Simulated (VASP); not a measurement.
# Na2LiCa6 (a cell with a defect) in VASP: single point with PBEsol

Aim: the single point of Na2LiCa6 (a cell with a defect) with PBEsol.

All numbers are computed with VASP 6.6.1; they aren't measurements. Logs are shortened: lines on timing, memory, paths and dates and some standing lists are left out, and cuts for length are marked.

## 1. The cell of the first run

The cell holds a defect, 9 atoms: a = 12.268 Å, b = 6.134 Å, c = 6.134 Å, α = 60.00°, β = 60.00°, γ = 60.00°.

## 2. Single point, PBEsol

File INCAR:

```
  PREC = Accurate
  ENCUT = 650
  EDIFF = 1E-6
  ISMEAR = -1
  SIGMA = 0.05
  LREAL = False
  LASPH = True
  NELM = 120
  ALGO = Normal
  ISIF = 2
  LWAVE = False
  LCHARG = False
  GGA = PS
  NBANDS = 48
  GGA_COMPAT = False
```

File KPOINTS:

```
Automatic mesh
0
Gamma
  2 2 2
```

File POSCAR:

```
Na2LiCa6
1.0
    0.0000000000      8.6746520000      8.6746520000
    4.3373260000      0.0000000000      4.3373260000
    4.3373260000      4.3373260000      0.0000000000
Na Ca Li
2 6 1
Direct
    0.0000000000      0.0000000000      0.0000000000
    0.5000000000      0.0000000000      0.0000000000
    0.1250000000      0.2500000000      0.2500000000
    0.3750000000      0.7500000000      0.7500000000
    0.2500000000      0.5000000000      0.5000000000
    0.6250000000      0.2500000000      0.2500000000
    0.8750000000      0.7500000000      0.7500000000
    0.7500000000      0.5000000000      0.5000000000
   -0.0794057214      0.2743086409      0.7094237325
```

Potentials or basis: VASP PAW PBE potentials, release 64 (Na_pv, Ca_sv, Li_sv).

Run with:

```
> cat potpaw_PBE.64/Na_pv/POTCAR potpaw_PBE.64/Ca_sv/POTCAR potpaw_PBE.64/Li_sv/POTCAR > POTCAR
> mpirun -np 1 vasp_std > vasp.out
```

OUTCAR:

```text
PREC = Accurate
   ENCUT = 650
   EDIFF = 1E-6
   ISMEAR = -1
   LREAL = False
   LASPH = True
   NELM = 120
   ISIF = 2
   GGA = PS

 ion  position               nearest neighbor table
   1  0.000  0.000  0.000-   9 2.01
   2  0.500  0.000  0.000-
   3  0.125  0.250  0.250-   9 2.69
   4  0.375  0.750  0.750-
   5  0.250  0.500  0.500-
   6  0.625  0.250  0.250-
   7  0.875  0.750  0.750-   9 2.80
   8  0.750  0.500  0.500-   9 2.44
   9  0.921  0.274  0.709-   1 2.01   8 2.44   3 2.69   7 2.80

  LATTYP: Found a trigonal (rhomboedric) cell.
 ALAT       =    10.6242355481
 COS(alpha) =     0.8333333333

  Lattice vectors:

 A1 = (   4.3373260000,  -4.3373260000,  -8.6746520000)
 A2 = (   8.6746520000,  -4.3373260000,  -4.3373260000)
 A3 = (   4.3373260000,  -8.6746520000,  -4.3373260000)

Analysis of symmetry for initial positions (statically):
=====================================================================
 Subroutine PRICEL returns:
 Original cell was already a primitive cell.

 Routine SETGRP: Setting up the symmetry group for a
 trigonal (rhombohedral) supercell.

 Subroutine GETGRP returns: Found  1 space group operations
 (whereof  1 operations were pure point group operations)
 out of a pool of 12 trial point group operations.

The static configuration has the point symmetry C_1 .

Analysis of symmetry for dynamics (positions and initial velocities):
=====================================================================
 Subroutine PRICEL returns:
 Original cell was already a primitive cell.

 Routine SETGRP: Setting up the symmetry group for a
 trigonal (rhombohedral) supercell.

 Subroutine GETGRP returns: Found  1 space group operations
 (whereof  1 operations were pure point group operations)
 out of a pool of 12 trial point group operations.

The dynamic configuration has the point symmetry C_1 .

 Subroutine INISYM returns: Found  1 space group operations
 (whereof  1 operations are pure point group operations),
 and found     1 'primitive' translations

----------------------------------------------------------------------------------------

                                     Primitive cell

  volume of cell :     326.3820

  direct lattice vectors                    reciprocal lattice vectors
     0.000000000  8.674652000  8.674652000    -0.057639200  0.057639200  0.057639200
     4.337326000  0.000000000  4.337326000     0.115278400 -0.115278400  0.115278400
     4.337326000  4.337326000  0.000000000     0.115278400  0.115278400 -0.115278400

  length of vectors
    12.267810507  6.133905254  6.133905254     0.099834023  0.199668045  0.199668045

  position of ions in fractional coordinates (direct lattice)
     0.000000000  0.000000000  0.000000000
     0.500000000  0.000000000  0.000000000
     0.125000000  0.250000000  0.250000000
     0.375000000  0.750000000  0.750000000
     0.250000000  0.500000000  0.500000000
     0.625000000  0.250000000  0.250000000
     0.875000000  0.750000000  0.750000000
     0.750000000  0.500000000  0.500000000
     0.920594279  0.274308641  0.709423732

  ion indices of the primitive-cell ions
   primitive index   ion index
                 1           1
                 2           2
                 3           3
                 4           4
                 5           5
                 6           6
                 7           7
                 8           8
                 9           9

----------------------------------------------------------------------------------------

 KPOINTS: Automatic mesh

Automatic generation of k-mesh.
 Grid dimensions read from file:
 generate k-points for:    2    2    2

 Generating k-lattice:

  Cartesian coordinates                     Fractional coordinates (reciprocal lattice)
    -0.028819600  0.028819600  0.028819600     0.500000000  0.000000000  0.000000000
     0.057639200 -0.057639200  0.057639200     0.000000000  0.500000000  0.000000000
     0.057639200  0.057639200 -0.057639200     0.000000000  0.000000000  0.500000000

  Length of vectors
     0.049917011  0.099834023  0.099834023

  Shift w.r.t. Gamma in fractional coordinates (k-lattice)
     0.000000000  0.000000000  0.000000000

 Subroutine IBZKPT returns following result:
 ===========================================

 Found      8 irreducible k-points:

 Following reciprocal coordinates:
            Coordinates               Weight
  0.000000  0.000000  0.000000      1.000000
  0.500000  0.000000  0.000000      1.000000
  0.000000  0.500000  0.000000      1.000000
  0.000000  0.000000  0.500000      1.000000
  0.000000  0.500000  0.500000      1.000000
  0.500000  0.500000  0.000000      1.000000
  0.500000  0.000000  0.500000      1.000000
  0.500000  0.500000  0.500000      1.000000
   k-points           NKPTS =      8   k-points in BZ     NKDIM =      8   number of bands    NBANDS=     48
   number of dos      NEDOS =    301   number of ions     NIONS =      9
   total plane-waves  NPLWV = 314928
   dimension x,y,z NGX =   108 NGY =   54 NGZ =   54
   dimension x,y,z NGXF=   216 NGYF=  108 NGZF=  108
   ions per type =               2   6   1
   NGX,Y,Z   is equivalent  to a cutoff of  14.64, 14.64, 14.64 a.u.
   NGXF,Y,Z  is equivalent  to a cutoff of  29.27, 29.27, 29.27 a.u.
 SYSTEM =  unknown system
   PREC   = accura    normal or accurate (medium, high low for compatibility)
   ISTART =      0    job   : 0-new  1-cont  2-samecut
   ICHARG =      2    charge: 1-file 2-atom 10-const
   ISPIN  =      1    spin polarized calculation?
   LNONCOLLINEAR =      F non collinear calculations
   LSORBIT =      F    spin-orbit coupling
   LASPH  =      T    aspherical Exc in radial PAW
   ENCUT  =  650.0 eV  47.77 Ry    6.91 a.u.  25.50 12.75 12.75*2*pi/ulx,y,z
   NELM   =    120;   NELMIN=  2; NELMDL= -5     # of ELM steps
   EDIFF  = 0.1E-05   stopping-criterion for ELM
   LREAL  =      F    real-space projection
   EDIFFG = 0.1E-04   stopping-criterion for IOM
   NSW    =      0    number of steps for IOM
   IBRION =     -1    ionic relax: 0-MD 1-quasi-New 2-CG
   NFREE  =      0    steps in history (QN), initial steepest desc. (CG)
   ISIF   =      2    stress and relaxation
   ISYM   =      2    0-nonsym 1-usesym 2-fastsym
   POTIM  = 0.5000    time-step for ionic-motion
   TEBEG  =    0.0;   TEEND  =   0.0 temperature during run
   PSTRESS=    0.0 pullay stress
   NELECT =      77.0000    total number of electrons
   NUPDOWN=      -1.0000    fix difference up-down
   EMIN   =  10.00;   EMAX   =-10.00  energy-range for DOS
   EFERMI =   0.00;   METHOD = LEGACY
   ISMEAR =    -1;   SIGMA  =   0.05  broadening in eV -4-tet -1-fermi 0-gaus
   EFERMI_NEDOS =   21; number of points for ismear=-14 and -15
   IALGO  =     38    algorithm
   IMIX   =      4    mixing-type and parameters
     AMIX     =   0.40;   BMIX     =  1.00
     AMIX_MAG =   1.60;   BMIX_MAG =  1.00
  volume/ion in A,a.u.               =      36.26       244.73
  Fermi-wavevector in a.u.,A,eV,Ry     =   1.011571  1.911592 13.922512  1.023276
  Thomas-Fermi vector in A             =   2.144628
   LORBIT       =      0    0 simple, 1 ext, 2 COOP (PROOUT), +10 PAW based schemes
   GGA     = PS    functional components
   LHFCALC =     F    Hartree Fock is set to
   AEXX    =    0.0000 exact exchange contribution
   IVDW    =     0    specifies the selected vdW correction
   LEPSILON=     F    determine dielectric tensor
   LRPA    =     F    only Hartree local field effects (RPA)
 non-spin polarized calculation
  energy-cutoff  :      650.00
  volume of cell :      326.38
 maximum number of plane-waves:     12347
 NGX is ok and might be reduce to   108
   NGX = 51   NGY = 25   NGZ = 25

 number of electron      77.0000000 magnetization

 Free energy of the ion-electron system (eV)
  ---------------------------------------------------
  ext. energy  EPLUGINS =         0.00000000
  ---------------------------------------------------
  free energy    TOTEN  =       -14.80853826 eV

  energy without entropy =      -14.67512457  energy(sigma->0) =      -14.74183142

 E-fermi :   1.8445     XC(G=0):  -7.6732

 val. band max:        1.8350442381   @ k =   0.0000   0.5000   0.0000
 cond. band min:       1.8447619489   @ k =   0.0000   0.5000   0.5000
 fundamental gap:      0.0097177108
 Fermi energy:         1.8445098539

 k-point     1 :       0.0000    0.0000    0.0000
  band No.  band energies     occupation
      1     -45.0027      2.00000
      2     -40.3722      2.00000
      3     -40.2988      2.00000
      4     -40.2066      2.00000
      5     -40.0890      2.00000
      6     -40.0588      2.00000
[... 40 lines left out ...]
     47       2.6001      0.00000
     48       2.9711      0.00000

 k-point     2 :       0.5000    0.0000    0.0000
  band No.  band energies     occupation
      1     -45.0027      2.00000
      2     -40.3722      2.00000
      3     -40.2988      2.00000
      4     -40.2066      2.00000
      5     -40.0890      2.00000
      6     -40.0588      2.00000
[... 40 lines left out ...]
     47       2.7015      0.00000
     48       2.7351      0.00000

 k-point     3 :       0.0000    0.5000    0.0000
  band No.  band energies     occupation
      1     -45.0027      2.00000
      2     -40.3720      2.00000
      3     -40.2987      2.00000
      4     -40.2065      2.00000
      5     -40.0892      2.00000
      6     -40.0585      2.00000
[... 244 lines left out ...]
     47       3.1207      0.00000
     48       3.1630      0.00000

 k-point     8 :       0.5000    0.5000    0.5000
  band No.  band energies     occupation
      1     -45.0026      2.00000
      2     -40.3720      2.00000
      3     -40.2987      2.00000
      4     -40.2065      2.00000
      5     -40.0892      2.00000
      6     -40.0586      2.00000
[... 40 lines left out ...]
     47       3.1098      0.00000
     48       3.1525      0.00000

------------------------ aborting loop because EDIFF is reached ----------------------------------------

  FORCE on cell =-STRESS in cart. coord.  units (eV):
  Direction    XX          YY          ZZ          XY          YZ          ZX
  --------------------------------------------------------------------------------------
  -------------------------------------------------------------------------------------
  Total        1.8069254      4.9374308      1.1851714     -0.4473195      0.1912287     -0.4345732
  in kB        8.8700203     24.2373657      5.8178906     -2.1958479      0.9387230     -2.1332773
  external PRESSURE =      12.9750922 kB  Pullay stress =       0.0000000 kB

 VOLUME and BASIS-vectors are now :
 -----------------------------------------------------------------------------
  energy-cutoff  :      650.00
  volume of cell :      326.38
      direct lattice vectors                 reciprocal lattice vectors
     0.000000000  8.674652000  8.674652000    -0.057639200  0.057639200  0.057639200
     4.337326000  0.000000000  4.337326000     0.115278400 -0.115278400  0.115278400
     4.337326000  4.337326000  0.000000000     0.115278400  0.115278400 -0.115278400

 POSITION                                       TOTAL-FORCE (eV/Angst)
 -----------------------------------------------------------------------------------
      0.00000      0.00000      0.00000         0.051353      1.821128     -0.490378
      0.00000      4.33733      4.33733        -0.004278      0.003734     -0.002808
      2.16866      2.16866      2.16866        -0.596676     -0.150462      0.514114
      6.50599      6.50599      6.50599         0.025276     -0.073568     -0.026867
      4.33733      4.33733      4.33733         0.096125     -0.130142     -0.163291
      2.16866      6.50599      6.50599        -0.054913     -0.047171      0.107770
      6.50599     10.84332     10.84332         0.514325     -0.105241      0.442980
      4.33733      8.67465      8.67465        -0.021508     -1.270912     -0.234094
      4.26677     11.06284      9.17560        -0.009704     -0.047368     -0.147425
 -----------------------------------------------------------------------------------
    total drift:                                0.000094     -0.000110     -0.000090

  FREE ENERGIE OF THE ION-ELECTRON SYSTEM (eV)
  ---------------------------------------------------
  free  energy   TOTEN  =       -14.8085382605 eV

  energy  without entropy=      -14.6751245749  energy(sigma->0) =      -14.74183142
```

It took 6.3 min on 1 thread of Intel Xeon Platinum 8259CL at 2.50GHz (Skylake/Cascade Lake), shared host; peak memory 0.68 GiB.

Results:

| Property | Result |
| --- | --- |
| Free energy | -14.8085 eV |
| Pressure | 1.3 GPa |
| Largest force | 1.887 eV/Å |
| Band gap on the k mesh | zero (an odd number of electrons rules out a gap without spin polarisation) |

Forces in eV/Å, atoms in the order of the input:
```
Na   0.051  1.821 -0.490
Na  -0.004  0.004 -0.003
Ca  -0.597 -0.150  0.514
Ca   0.025 -0.074 -0.027
Ca   0.096 -0.130 -0.163
Ca  -0.055 -0.047  0.108
Ca   0.514 -0.105  0.443
Ca  -0.022 -1.271 -0.234
Li  -0.010 -0.047 -0.147
```

Stress tensor (GPa, compression positive):
```
 0.89 -0.22 -0.21
-0.22  2.42  0.09
-0.21  0.09  0.58
```

Levels at points of the mesh, in eV from the Fermi level:
```tsv
k point	band 37	band 38	band 39	band 40	band 41	band 42
(0.00, 0.00, 0.00)	0.16	0.20	0.27	0.29	0.33	0.35
(0.50, 0.00, 0.00)	0.03	0.17	0.18	0.24	0.34	0.42
(0.00, 0.50, 0.00)	-0.88	-0.08	-0.01	0.02	0.12	0.38
(0.00, 0.00, 0.50)	-0.66	-0.36	-0.24	0.07	0.12	0.42
(0.00, 0.50, 0.50)	-0.84	-0.08	0.00	0.03	0.11	0.41
(0.50, 0.50, 0.00)	-0.84	-0.68	-0.36	0.04	0.05	0.64
(0.50, 0.00, 0.50)	-0.84	-0.45	-0.39	-0.26	0.05	0.48
(0.50, 0.50, 0.50)	-0.85	-0.68	-0.35	0.04	0.05	0.61
```

Caveat: the k points lie up to 0.60 Å⁻¹ apart, too coarse for converged energies and pressures of a metal; the PAW data sets were made with another functional, which shifts forces and pressure a little.
